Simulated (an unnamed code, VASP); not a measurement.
# SnGe7 (Ge0.894Sn0.106, diamond-type) in two plane-wave programs, part 3 of 3

Aim: how closely do two programs agree when they are given the same cell, functional and k mesh? The cell is invented: As first built, before any earlier steps moved the atoms or strained the cell (in the runner's words): 1x1x1 conventional cells of the Ge type (8 atoms: 7 Ge, 1 Sn); Ge/Sn share their sites, the best of 600 random draws by like-pair counts in two shells; start lattice by linear mixing of the end members' cells; atoms moved at random by 0.02 A. It may not be a known or stable phase. Of the first pair: The cell is taken from a series of runs on this material, whose earlier steps may have relaxed, scaled, displaced or heated it; both programs get it as it stands.

VASP 6.6.1 and the unnamed code.

So far. Step 7 (Differences): Found at a tolerance of 0.01 Å, the end structures differ in symmetry: Cm in the unnamed code, P1 in VASP; the atoms lie within 0.05 Å of each other, which can come from where the walks stopped or from unlike electronic states.

### Step 8. The unnamed code: relaxation, LDA

Level of this step: the unnamed code beside VASP: Kohn-Sham DFT, plane waves, LDA (unnamed code).

The two programs are compared at the cell with which this relaxation starts, whose forces are those of its first step. This pair takes another composition, Sn3Ge29, with 32 atoms.

The structure compared here is the start of the unnamed-code relaxation; VASP solves that cell, so the two are compared at the walk's first step.

The input, input.yaml:

```yaml
crystal:
  lattice:
    - [5.74356, 0.0, 0.0]
    - [0.0, 11.48712, 0.0]
    - [0.0, 0.0, 11.48712]
  atoms:
    - { symbol: Ge, position: [0.25392, 0.37497, 0.12284] }
    - { symbol: Ge, position: [0.00053, 0.24875, 0.00056] }
    - { symbol: Ge, position: [0.50034, 0.99781, 0.00134] }
    - { symbol: Ge, position: [0.75216, 0.37664, 0.37518] }
    - { symbol: Ge, position: [0.49837, 0.25201, 0.2501] }
    - { symbol: Ge, position: [0.75273, 0.12491, 0.12314] }
    - { symbol: Ge, position: [0.99859, 0.99774, 0.74841] }
    - { symbol: Ge, position: [0.2485, 0.37393, 0.62893] }
    - { symbol: Ge, position: [0.99678, 0.2493, 0.50071] }
    - { symbol: Ge, position: [0.25711, 0.12511, 0.87601] }
    - { symbol: Ge, position: [0.4992, 0.99841, 0.4989] }
    - { symbol: Ge, position: [0.75315, 0.37481, 0.87505] }
    - { symbol: Ge, position: [0.4999, 0.25219, 0.75276] }
    - { symbol: Ge, position: [0.00016, 0.49914, 0.24933] }
    - { symbol: Ge, position: [0.24493, 0.8745, 0.12603] }
    - { symbol: Ge, position: [0.00195, 0.749, 0.99997] }
    - { symbol: Ge, position: [0.2486, 0.62507, 0.37674] }
    - { symbol: Ge, position: [0.50092, 0.49872, 0.99931] }
    - { symbol: Ge, position: [0.74762, 0.87521, 0.37442] }
    - { symbol: Ge, position: [0.49538, 0.74897, 0.2512] }
    - { symbol: Ge, position: [0.7461, 0.62323, 0.12549] }
    - { symbol: Ge, position: [0.00704, 0.50053, 0.74854] }
    - { symbol: Ge, position: [0.24888, 0.87583, 0.62757] }
    - { symbol: Ge, position: [0.00523, 0.74823, 0.49914] }
    - { symbol: Ge, position: [0.24917, 0.625, 0.87608] }
    - { symbol: Ge, position: [0.50118, 0.49981, 0.50259] }
    - { symbol: Ge, position: [0.75029, 0.87249, 0.87502] }
    - { symbol: Ge, position: [0.49838, 0.74968, 0.7532] }
    - { symbol: Ge, position: [0.75173, 0.62275, 0.62525] }
    - { symbol: Sn, position: [0.00161, 0.99925, 0.2515] }
    - { symbol: Sn, position: [0.24834, 0.12619, 0.37401] }
    - { symbol: Sn, position: [0.74722, 0.12648, 0.62243] }
kpoints:
  mp_grid: { grid: [3, 2, 2], shift: [0.0, 0.5, 0.5] }
hamiltonian:
  xc: lda
scf:
  occupations: { method: fermi_dirac, width: 0.01 }
output:
  forces: true
  stress: true
relax:
  f_tol: 0.02
  max_steps: 45
  cell: { stress_tol: 0.1 }
```

Command:

```bash
dft run input.yaml --threads 8 --pin off --max-ram 15360MiB --backend cpu --events-out ev --progress --plain --runs-dir out
```

Numbers of over 12 decimals in the logs are rounded to 6 here.

The log of the run:

```text
[...]
Crystal: 32 atoms, lattice volume = 757.885 Å³
Basis set: ecut = 420 eV, 14755 PW (Γ)
Bands: 269, of which v1, the nominal top of the filled ones, is band 224 counted from 1 (223 counted from 0)
Symmetry: 1 space group operations
[...]
k-points: 6 of 12 (time reversal used)
[...]
- { symbol: Ge, position: [0.499796, 0.501653, 0.500501] }
    - { symbol: Ge, position: [0.753441, 0.872846, 0.876573] }
    - { symbol: Ge, position: [0.502592, 0.747257, 0.751882] }
    - { symbol: Ge, position: [0.749511, 0.623456, 0.626647] }
    - { symbol: Sn, position: [-0.015220, 0.993463, 0.243731] }
    - { symbol: Sn, position: [0.263836, 0.130752, 0.378363] }
    - { symbol: Sn, position: [0.751751, 0.124387, 0.629234] }
[key lines of the parts left out:]
SCF converged after 5 iterations
Free energy (F): -139893.618481 eV
Fermi energy:    8.537302 eV
P = ⅓ Tr σ = -0.0042 GPa (-0.042 kbar)
```

Run time: 1.7 min. Hardware: 8 threads of Arm Neoverse V2, shared host; peak memory 5.3 GiB.

### Step 9. VASP: single point, LDA, start cell

The same cell, functional (in two slightly different forms), mesh and smearing now go to VASP, with its own data sets.

The input, INCAR:

```
SYSTEM = Sn3Ge29
PREC = Accurate
ENCUT = 410
EDIFF = 1E-06
NELM = 120
ISMEAR = -1
SIGMA = 0.01
LREAL = Auto
ALGO = Normal
GGA = PW92
NBANDS = 260
LORBIT = 11
LWAVE = .FALSE.
LCHARG = .FALSE.
ISIF = 2
ISYM = 0
LASPH = .TRUE.
GGA_COMPAT = .FALSE.
EFERMI = MIDGAP
KPAR = 4
```

The input, POSCAR:

```
Sn3Ge29
1.0
    5.7435600000      0.0000000000      0.0000000000
    0.0000000000     11.4871200000      0.0000000000
    0.0000000000      0.0000000000     11.4871200000
Ge Sn
29 3
Direct
    0.2539191721      0.3749677900      0.1228419308
    0.0005223241      0.2487481632      0.0005571457
    0.5003342874      0.9978132030      0.0013406319
    0.7521641630      0.3766392272      0.3751767197
    0.4983668665      0.2520126890      0.2500975005
    0.7527213087      0.1249138165      0.1231379145
    0.9985966892      0.9977435597      0.7484121346
    0.2485044119      0.3739318471      0.6289304891
    0.9967859655      0.2492966035      0.5007086197
    0.2571053493      0.1251140408      0.8760072150
    0.4992025852      0.9984138757      0.4988978961
    0.7531565788      0.3748110928      0.8750496208
    0.4998990173      0.2521867970      0.7527561303
    0.0001566972      0.4991416473      0.2493314251
    0.2449351970      0.8745011805      0.1260281080
    0.0019500101      0.7490041020      0.9999721427
    0.2485914659      0.6250739959      0.3767436921
    0.5009262548      0.4987237880      0.9993105321
    0.7476199430      0.8752063180      0.3744193497
    0.4953722082      0.7489692804      0.2512030866
    0.7461052030      0.6232284506      0.1254883731
    0.0070339650      0.5005258063      0.7485427157
    0.2488874496      0.8758331070      0.6275724464
    0.0052232413      0.7482293212      0.4991416473
    0.2491660225      0.6249956473      0.8760768583
    0.5011874169      0.4998119633      0.5025889866
    0.7502837961      0.8724902325      0.8750235046
    0.4983842773      0.7496831234      0.7532001059
    0.7517288929      0.6227496535      0.6252481040
    0.0016017940      0.9992495943      0.2514990703
    0.2483477147      0.1261935106      0.3740101958
    0.7472194945      0.1264807889      0.6224275536
```

The input, KPOINTS:

```
Points of the shifted mesh
12
Reciprocal
 0.0000000000  0.2500000000  0.2500000000 1
 0.0000000000  0.2500000000  0.7500000000 1
 0.0000000000  0.7500000000  0.2500000000 1
 0.0000000000  0.7500000000  0.7500000000 1
 0.3333333333  0.2500000000  0.2500000000 1
 0.3333333333  0.2500000000  0.7500000000 1
 0.3333333333  0.7500000000  0.2500000000 1
 0.3333333333  0.7500000000  0.7500000000 1
 0.6666666667  0.2500000000  0.2500000000 1
 0.6666666667  0.2500000000  0.7500000000 1
 0.6666666667  0.7500000000  0.2500000000 1
 0.6666666667  0.7500000000  0.7500000000 1
```

Potentials, in the order of the species: Ge_d and Sn_d (LDA family, release 64).

Command:

```bash
mpirun -np 4 vasp_std
```

The log of the run:

```text
[banner, memory and clock lines left out]
running    4 mpi-ranks, on    1 nodes
[...]
[... a notice as in an earlier step ...]

 LDA part: xc-table for (Slater(with rela. corr.)+PW92), standard interpolation
 POSCAR, INCAR and KPOINTS ok, starting setup
[...]
entering main loop
       N       E                     dE             d eps       ncg     rms          rms(c)
DAV:   1     0.711175130639E+04    0.71118E+04   -0.15781E+05  6704   0.403E+03
DAV:   2     0.157007778463E+04   -0.55417E+04   -0.53727E+04  6240   0.101E+03
DAV:   3     0.781992877890E+02   -0.14919E+04   -0.14202E+04  6368   0.293E+02
DAV:   4    -0.148988366616E+03   -0.22719E+03   -0.21544E+03  6984   0.116E+02
[...]
DAV:  14    -0.161960891393E+03   -0.38248E-05   -0.60769E-05  6528   0.735E-02    0.465E-03
DAV:  15    -0.161960893165E+03   -0.17721E-05   -0.27483E-05  5904   0.528E-02    0.285E-03
DAV:  16    -0.161960893079E+03    0.85638E-07   -0.34768E-06  5040   0.282E-02
   1 F= -.16196089E+03 E0= -.16196089E+03  d E =-.300388E-06
```

Parts of OUTCAR (step 9):

```text
  Total       -4.7512667     -4.1229316     -4.3208456      1.4556210      1.0075873     -0.4466575
  in kB      -10.0442269     -8.7159201     -9.1343123      3.0771979      2.1300500     -0.9442385
  external PRESSURE =      -9.2981531 kB  Pullay stress =       0.0000000 kB

 POSITION                                       TOTAL-FORCE (eV/Angst)
 -----------------------------------------------------------------------------------
      1.45840      4.30730      1.41110        -0.224402      0.015773      0.162283
      0.00300      2.85740      0.00640         0.120379      0.046922     -0.181927
      2.87370     11.46200      0.01540         0.074935      0.079758     -0.083800
      4.32010      4.32650      4.30970        -0.101551     -0.044835      0.006724
      2.86240      2.89490      2.87290         1.079195      0.662736     -0.873324
      4.32330      1.43490      1.41450        -0.937258      0.663533     -0.439575
      5.73550     11.46120      8.59710         0.643654     -0.226083      0.970773
      1.42730      4.29540      7.22460         0.093082     -0.001611     -0.423420
      5.72510      2.86370      5.75170         0.362446      1.887315     -0.130077
      1.47670      1.43720     10.06280        -0.386125     -0.257458     -0.043170
      2.86720     11.46890      5.73090        -0.146077     -1.364481      0.110637
      4.32580      4.30550     10.05180         0.148312      0.168021      0.006167
      2.87120      2.89690      8.64700        -0.540293      0.446318      0.543419
      0.00090      5.73370      2.86410         0.126488      0.090392     -0.000476
[...]
-----------------------------------------------------------------------------------
    total drift:                               -0.001617     -0.019735      0.002806

  FREE ENERGIE OF THE ION-ELECTRON SYSTEM (eV)
  ---------------------------------------------------
  free  energy   TOTEN  =      -161.9608930791 eV

  energy  without entropy=     -161.9608927787  energy(sigma->0) =     -161.96089293

[... 3 further parts left out ...]
[key lines of the parts left out:]
E-fermi :   4.8988
```

The run ends at a pressure of -0.93 GPa, with forces up to 2.2 eV/Å.

### Step 10. Differences

What differs besides the data sets and the points named for the pairs above, as far as they apply: the cutoff is 420 eV in the unnamed code and 410 eV in VASP (PREC = Accurate, projectors in real space). Total energies have different zeros and are not compared.

Forces on 7 of the 32 atoms, those with the largest forces and the largest differences (eV/Å; atoms numbered as in POSCAR):

| atom | unnamed code x, y, z | VASP x, y, z |
| --- | --- | --- |
| Ge5 | 1.075, 0.657, -0.870 | 1.079, 0.663, -0.873 |
| Ge9 | 0.363, 1.879, -0.131 | 0.362, 1.887, -0.130 |
| Ge11 | -0.145, -1.357, 0.111 | -0.146, -1.364, 0.111 |
| Ge15 | 1.015, -0.956, -0.905 | 1.018, -0.960, -0.908 |
| Ge19 | -0.714, -1.109, 0.845 | -0.719, -1.113, 0.847 |
| Sn30 | -1.506, -0.946, -1.320 | -1.519, -0.955, -1.334 |
| Sn31 | 1.340, 1.169, 1.334 | 1.352, 1.179, 1.346 |

The forces differ by 3.7 meV/Å r.m.s., which is 0.7 % of the r.m.s. force of 0.555 eV/Å (both taken over all components).

### Step 11. What came out

```json
{"difference in edge a after relaxation, in the typed setting (relaxation of cell and atoms, LDA)": "-0.040 %", "difference in edge a after relaxation, in the typed setting (relaxation of cell and atoms, PBE)": "0.17 %", "r.m.s. force difference (single point, LDA, start cell)": "0.67 % of the r.m.s. force"}
```

In words: The r.m.s. force difference is 0.67 % of the r.m.s. force (single point, LDA, start cell), within the 3 % picked in this series as the mark of a large difference. 1 further pair of this series is not shown here. Such differences can come from data sets, numerical settings and the points named under the comparisons, not from the functional's error against experiment.

[Lines on the potential files, build, host, timing and source positions are cut from VASP's logs without a mark.]

[Logs are printed without paths, hosts, clocks, repeated set-up lines and the standing remarks that a program may print on its own settings, such as how far it seeks lower states.]

[Hosts, paths, dates, database ids (printed as entryN), source tags and the programs' standing remarks are cut or masked in the printed files.]

[VASP runs that did not converge can be left out without a line of their own.]
